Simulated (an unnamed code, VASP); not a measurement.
## CoSi2 in two plane-wave programs

One calculation is typed for both programs; each brings its own data sets. How far apart do they land? The cell is taken from a series of runs on this material, whose earlier steps may have relaxed, scaled, displaced or heated it; both programs get it as it stands.

Program: the unnamed code. Level of theory: plane waves, with VASP 6.6.1 beside it; PBEsol. Results are calculated unless marked as measured.

**1. The structure**

The structure is tetragonal, space group I4/mmm (No. 139). Conventional cell: a = 3.644 Å, b = 3.644 Å, c = 5.530 Å, α = 90.00°, β = 90.00°, γ = 90.00°. Si has 4 Co at 2.29 Å nearest. Co has 8 Si at 2.29 Å nearest. Farther neighbours are not listed.

**2. VASP: zone-centre phonons, PBEsol**

Second derivatives magnify differences that forces hide, and they need a tight electronic threshold.

Lines of VASP's logs that name or quote its potential files are left out.

File INCAR:

```
SYSTEM = CoSi2
PREC = Accurate
ENCUT = 600
EDIFF = 1E-08
NELM = 120
ISMEAR = 1
SIGMA = 0.2
LREAL = .FALSE.
ALGO = Normal
GGA = PS
NBANDS = 14
LASPH = .TRUE.
LORBIT = 11
LWAVE = .FALSE.
LCHARG = .FALSE.
ISIF = 2
IBRION = 8
GGA_COMPAT = .FALSE.
KPAR = 2
```

File POSCAR:

```
CoSi2
1.0
    0.0000000000      2.5765867732      2.7648387292
    2.5765867732      0.0000000000      2.7648387292
    2.5765867732      2.5765867732      0.0000000000
Si Co
2 1
Direct
    0.2500000000      0.2500000000      0.2500000000
    0.7500000000      0.7500000000      0.7500000000
    0.0000000000      0.0000000000      0.0000000000
```

File KPOINTS:

```
Automatic mesh
0
Gamma
16 16 16
0 0 0
```

PAW data sets: Si and Co (PBE family, release 64).

The run is started by

```bash
$ mpirun -np 2 vasp_std
```

Numbers of over 12 decimals in the logs are rounded to 6 here.

Log:

```text
[banner, memory and clock lines left out]
running    2 mpi-ranks, on    1 nodes
 distrk:  each k-point on    1 cores,    2 groups
 distr:  one band on    1 cores,    1 groups

 POSCAR found type information on POSCAR SiCo
 POSCAR found :  2 types and       3 ions
|                                                                             |
|               ----> ADVICE to this user running VASP <----                  |
|                                                                             |
|     You enforced a specific xc type in the INCAR file but a different       |
|     [... a line on the potential file left out ...]
|     I HOPE YOU KNOW WHAT YOU ARE DOING!                                     |
|                                                                             |

 LDA part: xc-table for (Slater+PW92), standard interpolation
 POSCAR, INCAR and KPOINTS ok, starting setup
 FFT: planning ... GRIDC
 FFT: planning ... GRID_SOFT
 FFT: planning ... GRID
 WAVECAR not read
 entering main loop
       N       E                     dE             d eps       ncg     rms          rms(c)
DAV:   1     0.712082762665E+02    0.71208E+02   -0.76801E+03  9788   0.132E+03
DAV:   2    -0.183853018535E+02   -0.89594E+02   -0.81552E+02 10168   0.245E+02
DAV:   3    -0.225005395712E+02   -0.41152E+01   -0.39958E+01 13014   0.588E+01
DAV:   4    -0.225803091548E+02   -0.79770E-01   -0.79680E-01 11412   0.762E+00
DAV:   5    -0.225827357173E+02   -0.24266E-02   -0.24263E-02 13342   0.142E+00    0.157E+01
DAV:   6    -0.260621989908E+02   -0.34795E+01   -0.31834E+01 11182   0.123E+02    0.175E+01
DAV:   7    -0.209706453328E+02    0.50916E+01   -0.14020E+01 12456   0.965E+01    0.370E+00
DAV:   8    -0.209720027369E+02   -0.13574E-02   -0.94840E-01 11856   0.703E+00    0.194E+00
DAV:   9    -0.209335911112E+02    0.38412E-01   -0.95621E-02 12278   0.629E+00    0.461E-01
DAV:  10    -0.209331430825E+02    0.44803E-03   -0.68268E-03 14668   0.119E+00    0.104E-01
DAV:  11    -0.209330080890E+02    0.13499E-03   -0.56369E-04 14346   0.455E-01    0.416E-02
DAV:  12    -0.209330162884E+02   -0.81994E-05   -0.30673E-05 11670   0.459E-02    0.204E-02
DAV:  13    -0.209330151438E+02    0.11446E-05   -0.26704E-06 14576   0.234E-02    0.590E-03
DAV:  14    -0.209330151550E+02   -0.11200E-07   -0.71215E-07 15142   0.111E-02    0.258E-03
DAV:  15    -0.209330152215E+02   -0.66555E-07   -0.10237E-07 15248   0.555E-03    0.770E-04
DAV:  16    -0.209330152415E+02   -0.19946E-07   -0.11021E-08  7322   0.155E-03    0.229E-04
DAV:  17    -0.209330152395E+02    0.19575E-08   -0.43545E-09  6440   0.736E-04
   1 F= -.20933015E+02 E0= -.20933089E+02  d E =0.220512E-03
 Linear response reoptimize wavefunctions to high precision
DAV:   1    -0.209330152413E+02   -0.17988E-08   -0.95380E-10  7652   0.462E-04
DAV:   2    -0.209330152414E+02   -0.38654E-10   -0.23111E-10  6140   0.139E-04
 Linear response DOF=           4
 Linear response progress:
  Degree of freedom:   1/  4
       N       E                     dE             d eps       ncg     rms          rms(c)
RMM:   1    -0.206394406101E-01   -0.20639E-01    0.33681E-02 77740   0.132E+00
RMM:   2    -0.181260820576E-01    0.25134E-02   -0.11035E-03 43237   0.586E-01    0.110E-01
RMM:   3    -0.183267530648E-01   -0.20067E-03   -0.53792E-04 50958   0.180E-01    0.572E-02
RMM:   4    -0.185570966028E-01   -0.23034E-03   -0.10144E-04 47986   0.764E-02    0.947E-03
RMM:   5    -0.185454081488E-01    0.11688E-04   -0.88104E-06 53220   0.228E-02    0.553E-03
RMM:   6    -0.185268595916E-01    0.18549E-04   -0.12769E-06 53135   0.821E-03    0.125E-03
RMM:   7    -0.185370369897E-01   -0.10177E-04   -0.19865E-07 48763   0.402E-03    0.766E-04
RMM:   8    -0.185391329536E-01   -0.20960E-05   -0.79708E-08 52384   0.194E-03    0.485E-04
RMM:   9    -0.185369512057E-01    0.21817E-05   -0.91072E-09 52255   0.758E-04    0.887E-05
RMM:  10    -0.185369955629E-01   -0.44357E-07    0.57162E-10 55609   0.219E-04    0.228E-05
RMM:  11    -0.185370602719E-01   -0.64709E-07    0.35597E-10 56666   0.704E-05    0.848E-06
RMM:  12    -0.185370520735E-01    0.81984E-08    0.88649E-10 56828   0.246E-05    0.245E-06
 first order change of Fermi-energy  -0.78373E-05
 force on displaced ion       1 direction 1 : -10.917  -0.000   0.000
 Linear response progress:
  Degree of freedom:   2/  4
       N       E                     dE             d eps       ncg     rms          rms(c)
RMM:   1    -0.208801782317E-01   -0.20880E-01    0.20571E-02 41775   0.133E+00
RMM:   2    -0.179542013568E-01    0.29260E-02   -0.13303E-03 24787   0.600E-01    0.972E-02
RMM:   3    -0.181289927531E-01   -0.17479E-03   -0.54780E-04 28767   0.181E-01    0.528E-02
RMM:   4    -0.183272536187E-01   -0.19826E-03   -0.91566E-05 26942   0.750E-02    0.853E-03
RMM:   5    -0.183154431731E-01    0.11810E-04   -0.78001E-06 29604   0.221E-02    0.572E-03
RMM:   6    -0.182939676082E-01    0.21476E-04   -0.15515E-06 25823   0.135E-02    0.439E-03
RMM:   7    -0.182940959270E-01   -0.12832E-06   -0.53480E-07 24343   0.918E-03    0.803E-04
RMM:   8    -0.183024000753E-01   -0.83041E-05   -0.25512E-07 28818   0.290E-03    0.458E-04
RMM:   9    -0.183018514898E-01    0.54859E-06   -0.38096E-08 31050   0.973E-04    0.143E-04
RMM:  10    -0.183015282168E-01    0.32327E-06   -0.47410E-08 28674   0.435E-04    0.501E-05
RMM:  11    -0.183015332043E-01   -0.49875E-08   -0.39062E-08 32174   0.149E-04    0.184E-05
 first order change of Fermi-energy  -0.10860E-03
 force on displaced ion       1 direction 3 :  -0.000  -0.000  -8.565
 Linear response progress:
  Degree of freedom:   3/  4
       N       E                     dE             d eps       ncg     rms          rms(c)
RMM:   1    -0.175818900860E+00   -0.17582E+00   -0.13007E-01 28269   0.268E+00
RMM:   2    -0.172565096557E+00    0.32538E-02   -0.29683E-03 24722   0.728E-01    0.195E-01
RMM:   3    -0.172501111761E+00    0.63985E-04   -0.53541E-04 27043   0.177E-01    0.114E-01
RMM:   4    -0.173146035992E+00   -0.64492E-03   -0.36945E-04 28838   0.137E-01    0.859E-03
RMM:   5    -0.173109869534E+00    0.36166E-04   -0.14723E-05 29135   0.340E-02    0.499E-03
RMM:   6    -0.173090755931E+00    0.19114E-04   -0.11472E-06 29361   0.938E-03    0.280E-03
RMM:   7    -0.173079603810E+00    0.11152E-04   -0.23500E-07 25055   0.569E-03    0.107E-03
RMM:   8    -0.173068760529E+00    0.10843E-04   -0.50031E-08 29899   0.181E-03    0.356E-04
RMM:   9    -0.173065979725E+00    0.27808E-05   -0.46676E-09 25560   0.871E-04    0.183E-04
RMM:  10    -0.173065302777E+00    0.67695E-06   -0.41960E-09 26719   0.460E-04    0.296E-05
RMM:  11    -0.173065093108E+00    0.20967E-06   -0.27563E-09 30462   0.156E-04    0.135E-05
RMM:  12    -0.173065141213E+00   -0.48105E-07   -0.25138E-09 31406   0.519E-05    0.553E-06
RMM:  13    -0.173065104855E+00    0.36358E-07   -0.24001E-09 30940   0.298E-05    0.116E-06
RMM:  14    -0.173065102678E+00    0.21766E-08   -0.22438E-09 31898   0.189E-05    0.439E-07
 first order change of Fermi-energy   0.58176E-04
 force on displaced ion       3 direction 1 : -13.585   0.000   0.000
 Linear response progress:
  Degree of freedom:   4/  4
       N       E                     dE             d eps       ncg     rms          rms(c)
RMM:   1    -0.176547756559E+00   -0.17655E+00   -0.13593E-01 15936   0.270E+00
RMM:   2    -0.172393854567E+00    0.41539E-02   -0.32046E-03 13803   0.767E-01    0.198E-01
RMM:   3    -0.172302614393E+00    0.91240E-04   -0.65827E-04 15176   0.193E-01    0.115E-01
RMM:   4    -0.172869038859E+00   -0.56642E-03   -0.35590E-04 16221   0.132E-01    0.115E-02
RMM:   5    -0.172861020218E+00    0.80186E-05   -0.19055E-05 16255   0.363E-02    0.492E-03
RMM:   6    -0.172850210680E+00    0.10810E-04   -0.12247E-06 16623   0.895E-03    0.179E-03
RMM:   7    -0.172837332465E+00    0.12878E-04   -0.14410E-07 14735   0.399E-03    0.122E-03
RMM:   8    -0.172830978137E+00    0.63543E-05   -0.26628E-08 14109   0.226E-03    0.409E-04
RMM:   9    -0.172827790012E+00    0.31881E-05   -0.73651E-09 16505   0.784E-04    0.585E-05
RMM:  10    -0.172827679867E+00    0.11014E-06   -0.21648E-09 17624   0.184E-04    0.301E-05
RMM:  11    -0.172827308120E+00    0.37175E-06   -0.16281E-09 16808   0.768E-05    0.585E-06
RMM:  12    -0.172827387709E+00   -0.79589E-07   -0.16728E-09 17696   0.352E-05    0.254E-06
RMM:  13    -0.172827373760E+00    0.13949E-07   -0.15815E-09 18567   0.204E-05    0.651E-07
RMM:  14    -0.172827365403E+00    0.83576E-08   -0.16675E-09 15214   0.147E-05    0.359E-07
 first order change of Fermi-energy  -0.60632E-04
 force on displaced ion       3 direction 3 :   0.000   0.000 -13.545
 Linear response finished
```

Parts of OUTCAR (step 2):

```text
ion  position               nearest neighbor table
   1  0.250  0.250  0.250-   3 2.29   3 2.29   3 2.29   3 2.29   2 2.58   2 2.58   2 2.58   2 2.58
                             2 2.76   2 2.76
   2  0.750  0.750  0.750-   3 2.29   3 2.29   3 2.29   3 2.29   1 2.58   1 2.58   1 2.58   1 2.58
                             1 2.76   1 2.76
   3  0.000  0.000  0.000-   2 2.29   2 2.29   2 2.29   1 2.29   2 2.29   1 2.29   1 2.29   1 2.29

  LATTYP: Found a body centered tetragonal cell.
 ALAT       =     3.6438439593
 C/A-ratio  =     1.5175395874

 Subroutine GETGRP returns: Found 16 space group operations
 (whereof 16 operations were pure point group operations)

The static configuration has the point symmetry D_4h.

 Found    349 irreducible k-points:

   k-points           NKPTS =    349   k-points in BZ     NKDIM =    349   number of bands    NBANDS=     14

   dimension x,y,z NGX =    30 NGY =   30 NGZ =   30
   dimension x,y,z NGXF=    60 NGYF=   60 NGZF=   60

   ENCUT  =  600.0 eV  44.10 Ry    6.64 a.u.   7.55  7.55  7.28*2*pi/ulx,y,z

   NELECT =      17.0000    total number of electrons

 k-points in reciprocal lattice and weights: Automatic mesh
   0.00000000  0.00000000  0.00000000       0.000
   0.06250000  0.00000000  0.00000000       0.002
   0.12500000  0.00000000  0.00000000       0.002
   0.18750000  0.00000000  0.00000000       0.002
   0.25000000  0.00000000  0.00000000       0.002
   0.31250000 -0.00000000  0.00000000       0.002
   0.37500000  0.00000000  0.00000000       0.002
   0.43750000  0.00000000  0.00000000       0.002
   0.50000000  0.00000000  0.00000000       0.001
[...]
-0.31250000  0.18750000  0.50000000       0.001
  -0.25000000  0.25000000  0.50000000       0.000

 average (electrostatic) potential at core
       1 -78.5191       2 -78.5191       3 -77.5322

  Total        1.5807887      1.5807887      0.0080422      0.0000000      0.0000000      0.0000000
  in kB       68.9914150     68.9914150      0.3509910      0.0000000      0.0000000      0.0000000
  external PRESSURE =      46.1112737 kB  Pullay stress =       0.0000000 kB

  energy-cutoff  :      600.00
  volume of cell :       36.71
      direct lattice vectors                 reciprocal lattice vectors
     0.000000000  2.576586773  2.764838729    -0.194055176  0.194055176  0.180842374
     2.576586773  0.000000000  2.764838729     0.194055176 -0.194055176  0.180842374
     2.576586773  2.576586773  0.000000000     0.194055176  0.194055176 -0.180842374

 POSITION                                       TOTAL-FORCE (eV/Angst)
 -----------------------------------------------------------------------------------
      1.28829      1.28829      1.38242         0.000000      0.000000      0.000000
      3.86488      3.86488      4.14726        -0.000000     -0.000000     -0.000000
      0.00000      0.00000      0.00000        -0.000000      0.000000      0.000000
 -----------------------------------------------------------------------------------
    total drift:                                0.000000     -0.000000     -0.000000

 Eigenvectors and eigenvalues of the dynamical matrix
 ----------------------------------------------------

   1 f  =   11.441973 THz    71.892036 2PiTHz  381.663136 cm-1    47.320177 meV
             X         Y         Z           dx          dy          dz
      1.288293  1.288293  1.382419    -0.399442    0.583478   -0.000000
      3.864880  3.864880  4.147258     0.399442   -0.583478    0.000000
      0.000000  0.000000  0.000000     0.000000    0.000000    0.000000

   2 f  =   11.441973 THz    71.892036 2PiTHz  381.663136 cm-1    47.320177 meV
             X         Y         Z           dx          dy          dz
      1.288293  1.288293  1.382419    -0.583478   -0.399442    0.000000
      3.864880  3.864880  4.147258     0.583478    0.399442   -0.000000
      0.000000  0.000000  0.000000    -0.000000   -0.000000    0.000000

   3 f  =   10.743642 THz    67.504292 2PiTHz  358.369315 cm-1    44.432112 meV
             X         Y         Z           dx          dy          dz
      1.288293  1.288293  1.382419    -0.170682   -0.476268    0.000000
      3.864880  3.864880  4.147258    -0.170682   -0.476268   -0.000000
      0.000000  0.000000  0.000000     0.235690    0.657666    0.000000

   4 f  =   10.743642 THz    67.504292 2PiTHz  358.369315 cm-1    44.432112 meV
             X         Y         Z           dx          dy          dz
      1.288293  1.288293  1.382419     0.476268   -0.170682   -0.000000
      3.864880  3.864880  4.147258     0.476268   -0.170682    0.000000
      0.000000  0.000000  0.000000    -0.657666    0.235690    0.000000

   5 f  =   10.728023 THz    67.406155 2PiTHz  357.848323 cm-1    44.367518 meV
             X         Y         Z           dx          dy          dz
      1.288293  1.288293  1.382419    -0.000000   -0.000000   -0.505933
      3.864880  3.864880  4.147258    -0.000000   -0.000000   -0.505933
      0.000000  0.000000  0.000000    -0.000000   -0.000000    0.698616

   6 f  =    9.494650 THz    59.656643 2PiTHz  316.707423 cm-1    39.266698 meV
             X         Y         Z           dx          dy          dz
      1.288293  1.288293  1.382419    -0.000000   -0.000000   -0.707107
      3.864880  3.864880  4.147258    -0.000000    0.000000    0.707107
      0.000000  0.000000  0.000000     0.000000    0.000000    0.000000

   7 f/i=    0.000716 THz     0.004497 2PiTHz    0.023876 cm-1     0.002960 meV
             X         Y         Z           dx          dy          dz
      1.288293  1.288293  1.382419     0.000000    0.000000    0.493996
      3.864880  3.864880  4.147258     0.000000    0.000000    0.493996
      0.000000  0.000000  0.000000     0.000000    0.000000    0.715497

   8 f/i=    0.000820 THz     0.005150 2PiTHz    0.027342 cm-1     0.003390 meV
             X         Y         Z           dx          dy          dz
      1.288293  1.288293  1.382419     0.450153    0.203467   -0.000000
      3.864880  3.864880  4.147258     0.450153    0.203467   -0.000000
      0.000000  0.000000  0.000000     0.651983    0.294694   -0.000000

   9 f/i=    0.000820 THz     0.005150 2PiTHz    0.027342 cm-1     0.003390 meV
             X         Y         Z           dx          dy          dz
      1.288293  1.288293  1.382419     0.203467   -0.450153    0.000000
      3.864880  3.864880  4.147258     0.203467   -0.450153    0.000000
      0.000000  0.000000  0.000000     0.294694   -0.651983    0.000000

 ELASTIC MODULI CONTR FROM IONIC RELAXATION (kBar)
 Direction    XX          YY          ZZ          XY          YZ          ZX
 --------------------------------------------------------------------------------
 XX           0.0000      0.0000      0.0000      0.0000      0.0000      0.0000
 YY           0.0000      0.0000      0.0000      0.0000      0.0000      0.0000
 ZZ           0.0000      0.0000      0.0000      0.0000      0.0000      0.0000
 XY           0.0000      0.0000      0.0000   -965.6410     -0.0000      0.0000
 YZ           0.0000      0.0000      0.0000     -0.0000   -511.6015     -0.0000
 ZX           0.0000      0.0000      0.0000      0.0000     -0.0000   -490.7423
 --------------------------------------------------------------------------------
```

This run has no spin polarisation, so a moment on Co, if there is one, isn't seen. Its electron count is odd, so without a moment it is a metal by construction.

[end of part 1 of 2]

[Lines on the potential files, build, host, timing and source positions are cut from VASP's logs without a mark.]

[Logs are printed without paths, hosts, clocks, repeated set-up lines and the standing remarks that a program may print on its own settings, such as how far it seeks lower states.]

[Hosts, paths, dates, database ids (printed as entryN), source tags and the programs' standing remarks are cut or masked in the printed files.]

[VASP runs that did not converge can be left out without a line of their own.]
